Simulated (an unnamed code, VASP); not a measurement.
# Cross-check of SnO between VASP and the unnamed code, part 2 of 2

Wanted: the spread between two codes on one cell, functional and k mesh. Of the first pair: The structure shown is the start of the unnamed-code relaxation below; VASP solves that cell, so the two are compared at the walk's first step.

VASP 6.6.1 and the unnamed code.

So far: The starting structure; the unnamed code: relaxation, r2SCAN with D3(BJ); VASP: single point, r2SCAN with D3(BJ), start cell, pair 1.

**3. VASP: single point, r2SCAN with D3(BJ), start cell, pair 1 (continued)**

Level of this step: r2SCAN with D3(BJ); plane waves and PAW (Sn_d, O) (VASP).

Numbers of over 12 decimals in the logs are rounded to 6 here.

From OUTCAR (step 3):

```text
ion  position               nearest neighbor table
   1  0.513  1.000  0.575-   4 2.15   3 2.16   3 2.16
   2  0.013  0.500  0.425-   3 2.15   4 2.16   4 2.16
   3  0.237  0.500  0.535-   2 2.15   1 2.16   1 2.16
   4  0.737  1.000  0.465-   1 2.15   2 2.16   2 2.16

  LATTYP: Found a simple orthorhombic cell.
 ALAT       =     3.3550050000
 B/A-ratio  =     1.2584094510
 C/A-ratio  =     5.2553578907

 Subroutine GETGRP returns: Found  4 space group operations
 (whereof  2 operations were pure point group operations)

The static configuration has the point symmetry C_1h.
 The point group associated with its full space group is C_2v.

 Found     16 irreducible k-points:

   k-points           NKPTS =     16   k-points in BZ     NKDIM =     16   number of bands    NBANDS=     26

   dimension x,y,z NGX =    36 NGY =   28 NGZ =  140
   dimension x,y,z NGXF=    72 NGYF=   56 NGZF=  280

   ENCUT  =  580.0 eV  42.63 Ry    6.53 a.u.   8.29  6.59 34.62*2*pi/ulx,y,z

   NELECT =      40.0000    total number of electrons

 k-points in reciprocal lattice and weights: Automatic mesh
   0.00000000  0.00000000  0.00000000       0.028
   0.16666667  0.00000000  0.00000000       0.056
   0.33333333  0.00000000  0.00000000       0.056
   0.50000000  0.00000000  0.00000000       0.028
   0.00000000  0.16666667  0.00000000       0.056
   0.16666667  0.16666667  0.00000000       0.111
   0.33333333  0.16666667  0.00000000       0.111
   0.50000000  0.16666667  0.00000000       0.056
   0.00000000  0.33333333  0.00000000       0.056
[...]
0.33333333  0.50000000  0.00000000       0.056
   0.50000000  0.50000000  0.00000000       0.028

 average (electrostatic) potential at core
       1-113.6506       2-113.6506       3 -80.4605       4 -80.4605

 E-fermi :  -1.0899

 k-point     1 :       0.0000    0.0000    0.0000
  band No.  band energies     occupation
    ...
     16      -5.8828      2.00000
     17      -5.7999      2.00000
     18      -4.7129      2.00000
     19      -3.9474      2.00000
     20      -2.8184      2.00000
     21       1.3299      0.00000
     22       1.5309      0.00000
     23       2.9230      0.00000
     24       3.2584      0.00000
     25       3.5264      0.00000
    ...

 k-point     2 :       0.1667    0.0000    0.0000
  band No.  band energies     occupation
    ...
     16      -5.7979      2.00000
     17      -5.6313      2.00000
     18      -4.7808      2.00000
     19      -3.7548      2.00000
     20      -2.9360      2.00000
     21       1.1382      0.00000
     22       1.5708      0.00000
     23       2.4955      0.00000
     24       3.0196      0.00000
     25       3.6277      0.00000
    ...

 k-point     3 :       0.3333    0.0000    0.0000
  band No.  band energies     occupation
    ...
     16      -5.3897      2.00000
     17      -5.2415      2.00000
     18      -4.9768      2.00000
     19      -3.5282      2.00000
     20      -3.2558      2.00000
     21       0.7234      0.00000
     22       0.8778      0.00000
     23       2.6151      0.00000
     24       3.2974      0.00000
     25       4.2848      0.00000
    ...

 Edisp (eV)   -0.21989

  Total      -1.48093    -1.69468    -1.58768     0.00000     0.00000     0.00000
  in kB      -9.50036   -10.87164   -10.18518     0.00000     0.00000     0.00000
  external pressure =      -10.19 kB  Pullay stress =        0.00 kB

  energy-cutoff  :      580.00
  volume of cell :      249.75
      direct lattice vectors                 reciprocal lattice vectors
     4.221970000  0.000000000  0.000000000     0.236856254  0.000000000  0.000000000
     0.000000000  3.355005000  0.000000000     0.000000000  0.298062149  0.000000000
     0.000000000  0.000000000 17.631752000     0.000000000  0.000000000  0.056715861

 POSITION                                       TOTAL-FORCE (eV/Angst)
 -----------------------------------------------------------------------------------
      2.16648      3.35500     10.13175        -0.120902      0.000000     -0.464783
      0.05549      1.67750      7.50000        -0.120902      0.000000      0.464783
      1.00000      1.67750      9.43293         0.120902      0.000000     -0.206705
      3.11099      3.35500      8.19882         0.120902      0.000000      0.206705
 -----------------------------------------------------------------------------------
    total drift:                                0.000878      0.000723     -0.000186

  FREE ENERGIE OF THE ION-ELECTRON SYSTEM (eV)
  ---------------------------------------------------
  free  energy   TOTEN  =       -66.6814309785 eV

  energy  without entropy=      -66.6814309785  energy(sigma->0) =      -66.68143098

 total charge
# of ion       s       p       d       tot
------------------------------------------
    1        1.250   0.821  10.057  12.128
    2        1.250   0.821  10.057  12.128
    3        1.571   3.444   0.000   5.016
    4        1.571   3.444   0.000   5.016
--------------------------------------------------
tot          5.642   8.532  20.115  34.288

[... 3 further parts left out ...]
```

**4. Comparison**

Known differences besides the potentials themselves: VASP keeps PBE cores, the unnamed code makes them for the functional; the cutoff is 500 eV in the unnamed code and 580 eV in VASP. Total energies have different zeros and are not compared.

Forces (eV/Å; atoms numbered as in POSCAR):

```csv
atom,"unnamed code x, y, z","VASP x, y, z"
Sn1,"-0.166, 0.000, -0.588","-0.121, 0.000, -0.465"
Sn2,"-0.166, 0.000, 0.588","-0.121, 0.000, 0.465"
O3,"0.166, 0.000, -0.206","0.121, 0.000, -0.207"
O4,"0.166, 0.000, 0.206","0.121, 0.000, 0.207"
```

The forces differ by 57 meV/Å r.m.s., which is 25.8 % of the r.m.s. force of 0.219 eV/Å (both taken over all components). Where the cell holds vacuum, a pressure given here is an average over it and none of the material.

**5. The unnamed code: relaxation, r2SCAN with D3(BJ)**

This run makes the geometry at which the two programs are then compared.

The structure compared here is the end of the unnamed-code relaxation.

This is the run of step 2 again, met here at its other cell.

**6. VASP: single point, r2SCAN with D3(BJ), cell relaxed in part, pair 2**

The same cell, functional, mesh and smearing now go to VASP, with its own data sets.

The input, INCAR:

```
SYSTEM = SnO
PREC = Accurate
ENCUT = 660
EDIFF = 1E-06
NELM = 120
ISMEAR = -1
SIGMA = 0.02
LREAL = .FALSE.
ALGO = Normal
METAGGA = R2SCAN
IVDW = 12
VDW_S6 = 1
VDW_S8 = 0.78981345
VDW_A1 = 0.49484001
VDW_A2 = 5.73083694
LASPH = .TRUE.
NBANDS = 26
LORBIT = 11
LWAVE = .FALSE.
LCHARG = .FALSE.
ISIF = 2
GGA_COMPAT = .FALSE.
EFERMI = MIDGAP
LMIXTAU = .TRUE.
KPAR = 2
```

The input, POSCAR:

```
SnO
1.0
    4.1377403774      0.0000000000      0.0000000000
    0.0000000000      3.3172774081      0.0000000000
    0.0000000000      0.0000000000     17.6317515691
Sn O
2 2
Direct
    0.5104784529      0.0000000000      0.5740001542
    0.0104784529      0.5000000000      0.4259998458
    0.2395225471      0.5000000000      0.5328662266
    0.7395225471      0.0000000000      0.4671337734
```

The input, KPOINTS:

```
Automatic mesh
0
Gamma
6 6 1
0 0 0
```

The projector-augmented-wave data sets are Sn_d and O (PBE family, release 64).

On the command line:

```
mpirun -np 2 vasp_std
```

Output:

```text
[banner, memory and clock lines left out]
running    2 mpi-ranks, on    1 nodes
[...]
[... a notice as in an earlier step ...]

 LDA part: xc-table for (None), standard interpolation
 POSCAR, INCAR and KPOINTS ok, starting setup
[...]
entering main loop
       N       E                     dE             d eps       ncg     rms          rms(c)
DAV:   1     0.366508649839E+03    0.36651E+03   -0.21687E+04   904   0.176E+03
DAV:   2    -0.754072077331E+01   -0.37405E+03   -0.36557E+03   980   0.400E+02
DAV:   3    -0.757170070671E+02   -0.68176E+02   -0.67402E+02  1018   0.184E+02
DAV:   4    -0.790819590181E+02   -0.33650E+01   -0.33519E+01   998   0.462E+01
[...]
DAV:  60    -0.664941290757E+02   -0.31335E-04   -0.31039E-05   708   0.321E-02    0.131E-03
DAV:  61    -0.664940820241E+02    0.47052E-04   -0.44121E-05   816   0.403E-02    0.122E-03
DAV:  62    -0.664940824226E+02   -0.39846E-06   -0.21167E-07   764   0.407E-03
   1 F= -.66721712E+02 E0= -.66721712E+02  d E =0.000000E+00
```

OUTCAR, selected parts (step 6):

```text
 Edisp (eV)   -0.22763

  Total       0.08668     0.26811     0.24146     0.00000     0.00000     0.00000
  in kB       0.57386     1.77495     1.59849     0.00000     0.00000     0.00000
  external pressure =        1.32 kB  Pullay stress =        0.00 kB

 POSITION                                       TOTAL-FORCE (eV/Angst)
 -----------------------------------------------------------------------------------
      2.11223      0.00000     10.12063         0.039793      0.000000      0.137830
      0.04336      1.65864      7.51112         0.039793      0.000000     -0.137830
      0.99108      1.65864      9.39536        -0.039793      0.000000     -0.001370
      3.05995      0.00000      8.23639        -0.039793      0.000000      0.001370
 -----------------------------------------------------------------------------------
    total drift:                               -0.000074      0.000000     -0.000005

  FREE ENERGIE OF THE ION-ELECTRON SYSTEM (eV)
  ---------------------------------------------------
  free  energy   TOTEN  =       -66.7217115402 eV

  energy  without entropy=      -66.7217115402  energy(sigma->0) =      -66.72171154

[... 1 part as in an earlier step ...]

[... 2 further parts left out ...]
[key lines of the parts left out:]
E-fermi :  -0.9389
```

**7. Differences**

What differs besides the data sets and the points named for the pairs above, as far as they apply: the cutoff is 500 eV in the unnamed code and 660 eV in VASP; the unnamed code's pressure holds a Pulay correction, VASP's none. Total energies have different zeros and are not compared.

The two programs side by side:

| quantity | unnamed code | VASP | difference |
| --- | --- | --- | --- |
| pressure (GPa) | 0.00 | 0.13 | -0.13 |
| gap on the k mesh (eV) | 3.016 | 3.002 | +0.014 |

Forces (eV/Å; atoms numbered as in POSCAR):

```
atom        unnamed x, y, z           VASP x, y, z
 Sn1   -0.004, 0.000, 0.007    0.040, 0.000, 0.138
 Sn2  -0.004, 0.000, -0.007   0.040, 0.000, -0.138
  O3    0.004, 0.000, 0.000  -0.040, 0.000, -0.001
  O4    0.004, 0.000, 0.000   -0.040, 0.000, 0.001
```

The forces differ by 59 meV/Å r.m.s., where the r.m.s. force is 0.004 eV/Å in the unnamed code and 0.061 eV/Å in VASP: the atoms lie near their places of rest in the unnamed code, so a percentage would say little (all taken over all components). A gap on the mesh is an upper bound, since the band edges may lie between its points. Where the cell holds vacuum, a pressure given here is an average over it and none of the material.

**8. Outcome**

```json
{
 "r.m.s. force difference (single point, r2SCAN with D3(BJ), start cell, pair 1)": "26 % of the r.m.s. force",
 "r.m.s. force difference (single point, r2SCAN with D3(BJ), cell relaxed in part, pair 2)": "59 meV/Å"
}
```

The r.m.s. force difference is 26 % of the r.m.s. force (single point, r2SCAN with D3(BJ), start cell, pair 1), beyond the 3 % picked in this series as the mark of a large difference. What causes the difference of the single point, r2SCAN with D3(BJ), start cell, pair 1 pair stays open here. What causes the difference of the single point, r2SCAN with D3(BJ), cell relaxed in part, pair 2 pair stays open here. How closely two codes agree says nothing of how well the functional describes the real material.

[Lines on the potential files, build, host, timing and source positions are cut from VASP's logs without a mark.]

[Logs are printed without paths, hosts, clocks, repeated set-up lines and the standing remarks that a program may print on its own settings, such as how far it seeks lower states.]

[Hosts, paths, dates, database ids (printed as entryN), source tags and the programs' standing remarks are cut or masked in the printed files.]

[VASP runs that did not converge can be left out without a line of their own.]
